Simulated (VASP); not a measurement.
# La2C3 (I-43d) in VASP: single point with PBEsol

Aim: the single point of La2C3 with PBEsol.

All numbers are computed with VASP 6.6.1; they aren't measurements. Logs are shortened: lines on timing, memory, paths and dates and some standing lists are left out, and cuts for length are marked.

## Step 1: The cell of the first run

Symmetry: I-43d, No. 220, cubic system. Conventional cell: a = 8.700 Å, b = 8.700 Å, c = 8.700 Å, α = 90.00°, β = 90.00°, γ = 90.00°. La (site symmetry 3) has 9 C at 2.67 to 2.97 Å and 3 La at 3.55 Å within 3.6 Å. C (site symmetry 2) has 1 C at 1.33 Å within 1.8 Å.

## Step 2: Single point, PBEsol

File INCAR:

```
SYSTEM = La2C3
PREC = Accurate
ENCUT = 520
EDIFF = 1E-6
ISMEAR = -1
SIGMA = 0.15
LREAL = Auto
LASPH = .True.
NELM = 80
ALGO = Normal
ISIF = 2
LWAVE = .False.
LCHARG = .False.
GGA = PS
NBANDS = 84
```

File KPOINTS:

```
Automatic mesh
0
Gamma
  6 6 6
  0 0 0
```

File POSCAR:

```
La2C3
1.0
   -4.3498343737      4.3498343737      4.3498343737
    4.3498343737     -4.3498343737      4.3498343737
    4.3498343737      4.3498343737     -4.3498343737
La C
8 12
Direct
    0.1051260442      0.1051260442      0.1051260442
    0.8948739558      0.5000000000      0.0000000000
    0.5000000000      0.0000000000      0.3948739558
    0.0000000000      0.8948739558      0.5000000000
    0.3948739558      0.5000000000      0.0000000000
    0.6051260442      0.6051260442      0.6051260442
    0.0000000000      0.3948739558      0.5000000000
    0.5000000000      0.0000000000      0.8948739558
    0.2500000000      0.5485542704      0.2985542704
    0.4514457296      0.2500000000      0.7014457296
    0.7500000000      0.9514457296      0.2014457296
    0.0485542704      0.7500000000      0.7985542704
    0.2985542704      0.2500000000      0.5485542704
    0.7014457296      0.4514457296      0.2500000000
    0.2014457296      0.7500000000      0.9514457296
    0.7985542704      0.0485542704      0.7500000000
    0.7500000000      0.7985542704      0.0485542704
    0.5485542704      0.2985542704      0.2500000000
    0.2500000000      0.7014457296      0.4514457296
    0.9514457296      0.2014457296      0.7500000000
```

Potentials or basis: VASP PAW PBE potentials, release 64 (La, C).

Command:

```console
$ cat potpaw_PBE.64/La/POTCAR potpaw_PBE.64/C/POTCAR > POTCAR
$ mpirun -np 1 vasp_std > vasp.out
```

OUTCAR:

```text
SYSTEM = La2C3
   PREC = Accurate
   ENCUT = 520
   EDIFF = 1E-6
   ISMEAR = -1
   LREAL = Auto
   LASPH = .True.
   NELM = 80
   ISIF = 2
   GGA = PS

 ion  position               nearest neighbor table
   1  0.105  0.105  0.105-  12 2.67  16 2.67  17 2.67   9 2.78  13 2.78  18 2.78   3 3.55   5 3.55
                             7 3.55
   2  0.895  0.500  0.000-   9 2.67  15 2.67  20 2.67  10 2.78  17 2.78  14 2.78   4 3.55   6 3.55
                             8 3.55
   3  0.500  0.000  0.395-  10 2.67  16 2.67  19 2.67  11 2.78  18 2.78  15 2.78   1 3.55   7 3.55
                             5 3.55
   4  0.000  0.895  0.500-  11 2.67  13 2.67  20 2.67  14 2.78  19 2.78  12 2.78   6 3.55   8 3.55
                             2 3.55
   5  0.395  0.500  0.000-  10 2.67  14 2.67  17 2.67  15 2.78   9 2.78  20 2.78   1 3.55   3 3.55
                             7 3.55
   6  0.605  0.605  0.605-   9 2.67  13 2.67  18 2.67  16 2.78  17 2.78  12 2.78   2 3.55   4 3.55
                             8 3.55
   7  0.000  0.395  0.500-  12 2.67  14 2.67  19 2.67  11 2.78  13 2.78  20 2.78   1 3.55   5 3.55
                             3 3.55
   8  0.500  0.000  0.895-  11 2.67  15 2.67  18 2.67  16 2.78  10 2.78  19 2.78   2 3.55   6 3.55
                             4 3.55
   9  0.250  0.549  0.299-  19 1.33   6 2.67   2 2.67   1 2.78   5 2.78
  10  0.451  0.250  0.701-  13 1.33   5 2.67   3 2.67   8 2.78   2 2.78
  11  0.750  0.951  0.201-  17 1.33   8 2.67   4 2.67   3 2.78   7 2.78
  12  0.049  0.750  0.799-  15 1.33   7 2.67   1 2.67   4 2.78   6 2.78
  13  0.299  0.250  0.549-  10 1.33   6 2.67   4 2.67   7 2.78   1 2.78
  14  0.701  0.451  0.250-  18 1.33   7 2.67   5 2.67   4 2.78   2 2.78
  15  0.201  0.750  0.951-  12 1.33   8 2.67   2 2.67   3 2.78   5 2.78
  16  0.799  0.049  0.750-  20 1.33   3 2.67   1 2.67   8 2.78   6 2.78
  17  0.750  0.799  0.049-  11 1.33   5 2.67   1 2.67   6 2.78   2 2.78
  18  0.549  0.299  0.250-  14 1.33   8 2.67   6 2.67   3 2.78   1 2.78
  19  0.250  0.701  0.451-   9 1.33   7 2.67   3 2.67   8 2.78   4 2.78
  20  0.951  0.201  0.750-  16 1.33   4 2.67   2 2.67   7 2.78   5 2.78

  LATTYP: Found a body centered cubic cell.
 ALAT       =     8.6996687474

  Lattice vectors:

 A1 = (  -4.3498343737,   4.3498343737,   4.3498343737)
 A2 = (   4.3498343737,  -4.3498343737,   4.3498343737)
 A3 = (   4.3498343737,   4.3498343737,  -4.3498343737)

Analysis of symmetry for initial positions (statically):
=====================================================================
 Subroutine PRICEL returns:
 Original cell was already a primitive cell.

 Routine SETGRP: Setting up the symmetry group for a
 body centered cubic supercell.

 Subroutine GETGRP returns: Found 24 space group operations
 (whereof  3 operations were pure point group operations)
 out of a pool of 48 trial point group operations.

The static configuration has the point symmetry C_3 .
 The point group associated with its full space group is T_d .

Analysis of symmetry for dynamics (positions and initial velocities):
=====================================================================
 Subroutine PRICEL returns:
 Original cell was already a primitive cell.

 Routine SETGRP: Setting up the symmetry group for a
 body centered cubic supercell.

 Subroutine GETGRP returns: Found 24 space group operations
 (whereof  3 operations were pure point group operations)
 out of a pool of 48 trial point group operations.

The dynamic configuration has the point symmetry C_3 .
 The point group associated with its full space group is T_d .

 Subroutine INISYM returns: Found 24 space group operations
 (whereof  3 operations are pure point group operations),
 and found     1 'primitive' translations

----------------------------------------------------------------------------------------

                                     Primitive cell

  volume of cell :     329.2139

  direct lattice vectors                    reciprocal lattice vectors
    -4.349834374  4.349834374  4.349834374     0.000000000  0.114946905  0.114946905
     4.349834374 -4.349834374  4.349834374     0.114946905  0.000000000  0.114946905
     4.349834374  4.349834374 -4.349834374     0.114946905  0.114946905  0.000000000

  length of vectors
     7.534134140  7.534134140  7.534134140     0.162559472  0.162559472  0.162559472

  position of ions in fractional coordinates (direct lattice)
     0.105126044  0.105126044  0.105126044
     0.894873956  0.500000000  0.000000000
     0.500000000  0.000000000  0.394873956
     0.000000000  0.894873956  0.500000000
     0.394873956  0.500000000  0.000000000
     0.605126044  0.605126044  0.605126044
[... 12 lines left out ...]
     0.250000000  0.701445730  0.451445730
     0.951445730  0.201445730  0.750000000

  ion indices of the primitive-cell ions
   primitive index   ion index
                 1           1
                 2           2
                 3           3
                 4           4
                 5           5
                 6           6
[... 12 lines left out ...]
                19          19
                20          20

----------------------------------------------------------------------------------------

 KPOINTS: Automatic mesh

Automatic generation of k-mesh.
 Grid dimensions read from file:
 generate k-points for:    6    6    6

 Generating k-lattice:

  Cartesian coordinates                     Fractional coordinates (reciprocal lattice)
     0.000000000  0.019157818  0.019157818     0.166666667  0.000000000  0.000000000
     0.019157818  0.000000000  0.019157818     0.000000000  0.166666667  0.000000000
     0.019157818  0.019157818  0.000000000     0.000000000  0.000000000  0.166666667

  Length of vectors
     0.027093245  0.027093245  0.027093245

  Shift w.r.t. Gamma in fractional coordinates (k-lattice)
     0.000000000  0.000000000  0.000000000

 Subroutine IBZKPT returns following result:
 ===========================================

 Found     16 irreducible k-points:

 Following reciprocal coordinates:
            Coordinates               Weight
  0.000000  0.000000  0.000000      1.000000
  0.166667  0.000000  0.000000     12.000000
  0.333333  0.000000  0.000000     12.000000
  0.500000  0.000000  0.000000      6.000000
  0.166667  0.166667  0.000000     24.000000
  0.333333  0.166667  0.000000     48.000000
[... 8 lines left out ...]
  0.500000  0.500000  0.333333     12.000000
  0.500000  0.500000  0.500000      1.000000
   k-points           NKPTS =     16   k-points in BZ     NKDIM =     16   number of bands    NBANDS=     84
   number of dos      NEDOS =    301   number of ions     NIONS =     20
   total plane-waves  NPLWV = 175616
   dimension x,y,z NGX =    56 NGY =   56 NGZ =   56
   dimension x,y,z NGXF=   112 NGYF=  112 NGZF=  112
   ions per type =               8  12
   NGX,Y,Z   is equivalent  to a cutoff of  12.36, 12.36, 12.36 a.u.
   NGXF,Y,Z  is equivalent  to a cutoff of  24.71, 24.71, 24.71 a.u.
 SYSTEM =  La2C3
   PREC   = accura    normal or accurate (medium, high low for compatibility)
   ISTART =      0    job   : 0-new  1-cont  2-samecut
   ICHARG =      2    charge: 1-file 2-atom 10-const
   ISPIN  =      1    spin polarized calculation?
   LNONCOLLINEAR =      F non collinear calculations
   LSORBIT =      F    spin-orbit coupling
   LASPH  =      T    aspherical Exc in radial PAW
   ENCUT  =  520.0 eV  38.22 Ry    6.18 a.u.  14.01 14.01 14.01*2*pi/ulx,y,z
   NELM   =     80;   NELMIN=  2; NELMDL= -5     # of ELM steps
   EDIFF  = 0.1E-05   stopping-criterion for ELM
   LREAL  =      T    real-space projection
   EDIFFG = 0.1E-04   stopping-criterion for IOM
   NSW    =      0    number of steps for IOM
   IBRION =     -1    ionic relax: 0-MD 1-quasi-New 2-CG
   NFREE  =      0    steps in history (QN), initial steepest desc. (CG)
   ISIF   =      2    stress and relaxation
   ISYM   =      2    0-nonsym 1-usesym 2-fastsym
   POTIM  = 0.5000    time-step for ionic-motion
   TEBEG  =    0.0;   TEEND  =   0.0 temperature during run
   PSTRESS=    0.0 pullay stress
   NELECT =     136.0000    total number of electrons
   NUPDOWN=      -1.0000    fix difference up-down
   EMIN   =  10.00;   EMAX   =-10.00  energy-range for DOS
   EFERMI =   0.00;   METHOD = LEGACY
   ISMEAR =    -1;   SIGMA  =   0.15  broadening in eV -4-tet -1-fermi 0-gaus
   EFERMI_NEDOS =   21; number of points for ismear=-14 and -15
   IALGO  =     38    algorithm
   IMIX   =      4    mixing-type and parameters
     AMIX     =   0.40;   BMIX     =  1.00
     AMIX_MAG =   1.60;   BMIX_MAG =  1.00
  volume/ion in A,a.u.               =      16.46       111.08
  Fermi-wavevector in a.u.,A,eV,Ry     =   1.219257  2.304061 20.226236  1.486586
  Thomas-Fermi vector in A             =   2.354515
   LORBIT       =      0    0 simple, 1 ext, 2 COOP (PROOUT), +10 PAW based schemes
   GGA     = PS    functional components
   LHFCALC =     F    Hartree Fock is set to
   AEXX    =    0.0000 exact exchange contribution
   IVDW    =     0    specifies the selected vdW correction
   LEPSILON=     F    determine dielectric tensor
   LRPA    =     F    only Hartree local field effects (RPA)
 non-spin polarized calculation
  energy-cutoff  :      520.00
  volume of cell :      329.21
 maximum number of plane-waves:      8992
   NGX = 27   NGY = 27   NGZ = 27

 number of electron     136.0000012 magnetization

 Free energy of the ion-electron system (eV)
  ---------------------------------------------------
  ext. energy  EPLUGINS =         0.00000000
  ---------------------------------------------------
  free energy    TOTEN  =      -162.59039073 eV

  energy without entropy =     -161.66080227  energy(sigma->0) =     -162.12559650

 E-fermi :   8.8487     XC(G=0): -10.9726

 val. band max:        8.8467082608   @ k =   0.3333   0.0000   0.0000
 cond. band min:       8.8568506873   @ k =   0.5000   0.0000   0.0000
 fundamental gap:      0.0101424264
 Fermi energy:         8.8487493130

 k-point     1 :       0.0000    0.0000    0.0000
  band No.  band energies     occupation
      1     -23.4796      2.00000
      2     -23.2855      2.00000
      3     -23.2693      2.00000
      4     -23.2693      2.00000
      5     -23.2693      2.00000
      6     -23.2371      2.00000
[... 72 lines left out ...]
     79      10.5856      0.00002
[... 1244 lines left out ...]
     79      10.6178      0.00002
     80      10.6180      0.00002
 [bands above 80 left out]

------------------------ aborting loop because EDIFF is reached ----------------------------------------

  FORCE on cell =-STRESS in cart. coord.  units (eV):
  Direction    XX          YY          ZZ          XY          YZ          ZX
  --------------------------------------------------------------------------------------
  -------------------------------------------------------------------------------------
  Total        0.1755267      0.1755267      0.1755267      0.0000000      0.0000000     -0.0000000
  in kB        0.8542317      0.8542317      0.8542317      0.0000000      0.0000000     -0.0000000
  external PRESSURE =       0.8542317 kB  Pullay stress =       0.0000000 kB

 VOLUME and BASIS-vectors are now :
 -----------------------------------------------------------------------------
  energy-cutoff  :      520.00
  volume of cell :      329.21
      direct lattice vectors                 reciprocal lattice vectors
    -4.349834374  4.349834374  4.349834374     0.000000000  0.114946905  0.114946905
     4.349834374 -4.349834374  4.349834374     0.114946905  0.000000000  0.114946905
     4.349834374  4.349834374 -4.349834374     0.114946905  0.114946905  0.000000000

 POSITION                                       TOTAL-FORCE (eV/Angst)
 -----------------------------------------------------------------------------------
      0.45728      0.45728      0.45728        -0.001491     -0.001491     -0.001491
     -1.71764      1.71764      6.06747        -0.001491      0.001491      0.001491
     -0.45728      3.89255      0.45728         0.001491      0.001491     -0.001491
      6.06747     -1.71764      1.71764         0.001491     -0.001491      0.001491
      0.45728     -0.45728      3.89255        -0.001491      0.001491      0.001491
      2.63220      2.63220      2.63220        -0.001491     -0.001491     -0.001491
[... 12 lines left out ...]
      3.92743     -0.00000      2.17492         0.099218     -0.000000      0.000000
     -0.00000      6.52475      1.75251         0.000000     -0.000000      0.099218
 -----------------------------------------------------------------------------------
    total drift:                                0.000000      0.000000      0.000000

  FREE ENERGIE OF THE ION-ELECTRON SYSTEM (eV)
  ---------------------------------------------------
  free  energy   TOTEN  =      -162.5903907328 eV

  energy  without entropy=     -161.6608022741  energy(sigma->0) =     -162.12559650
```

Wall time 54 min (1 thread of Intel Xeon 8259CL, shared host); peak memory 0.62 GiB.

Results:

```
Free energy            : -162.5904 eV
Pressure               : 0.1 GPa
Largest force          : 0.099 eV/Å
Band gap on the k mesh : zero (bands 68 and 69 overlap by 0.25 eV)
```

Forces on the atoms (eV/Å):
```
La  -0.001 -0.001 -0.001
La  -0.001  0.001  0.001
La   0.001  0.001 -0.001
La   0.001 -0.001  0.001
La  -0.001  0.001  0.001
La  -0.001 -0.001 -0.001
La   0.001 -0.001  0.001
La   0.001  0.001 -0.001
C   -0.099  0.000  0.000
C    0.000  0.099  0.000
C    0.099  0.000  0.000
C    0.000 -0.099  0.000
C    0.000 -0.099  0.000
C    0.000  0.000  0.099
C    0.000  0.099  0.000
C    0.000  0.000 -0.099
C   -0.099  0.000  0.000
C    0.000  0.000 -0.099
C    0.099  0.000  0.000
C    0.000  0.000  0.099
```

Caveat: the PAW data sets were made with another functional, which shifts forces and pressure a little; spin-orbit coupling is left out, which moves the levels of the heavy elements.
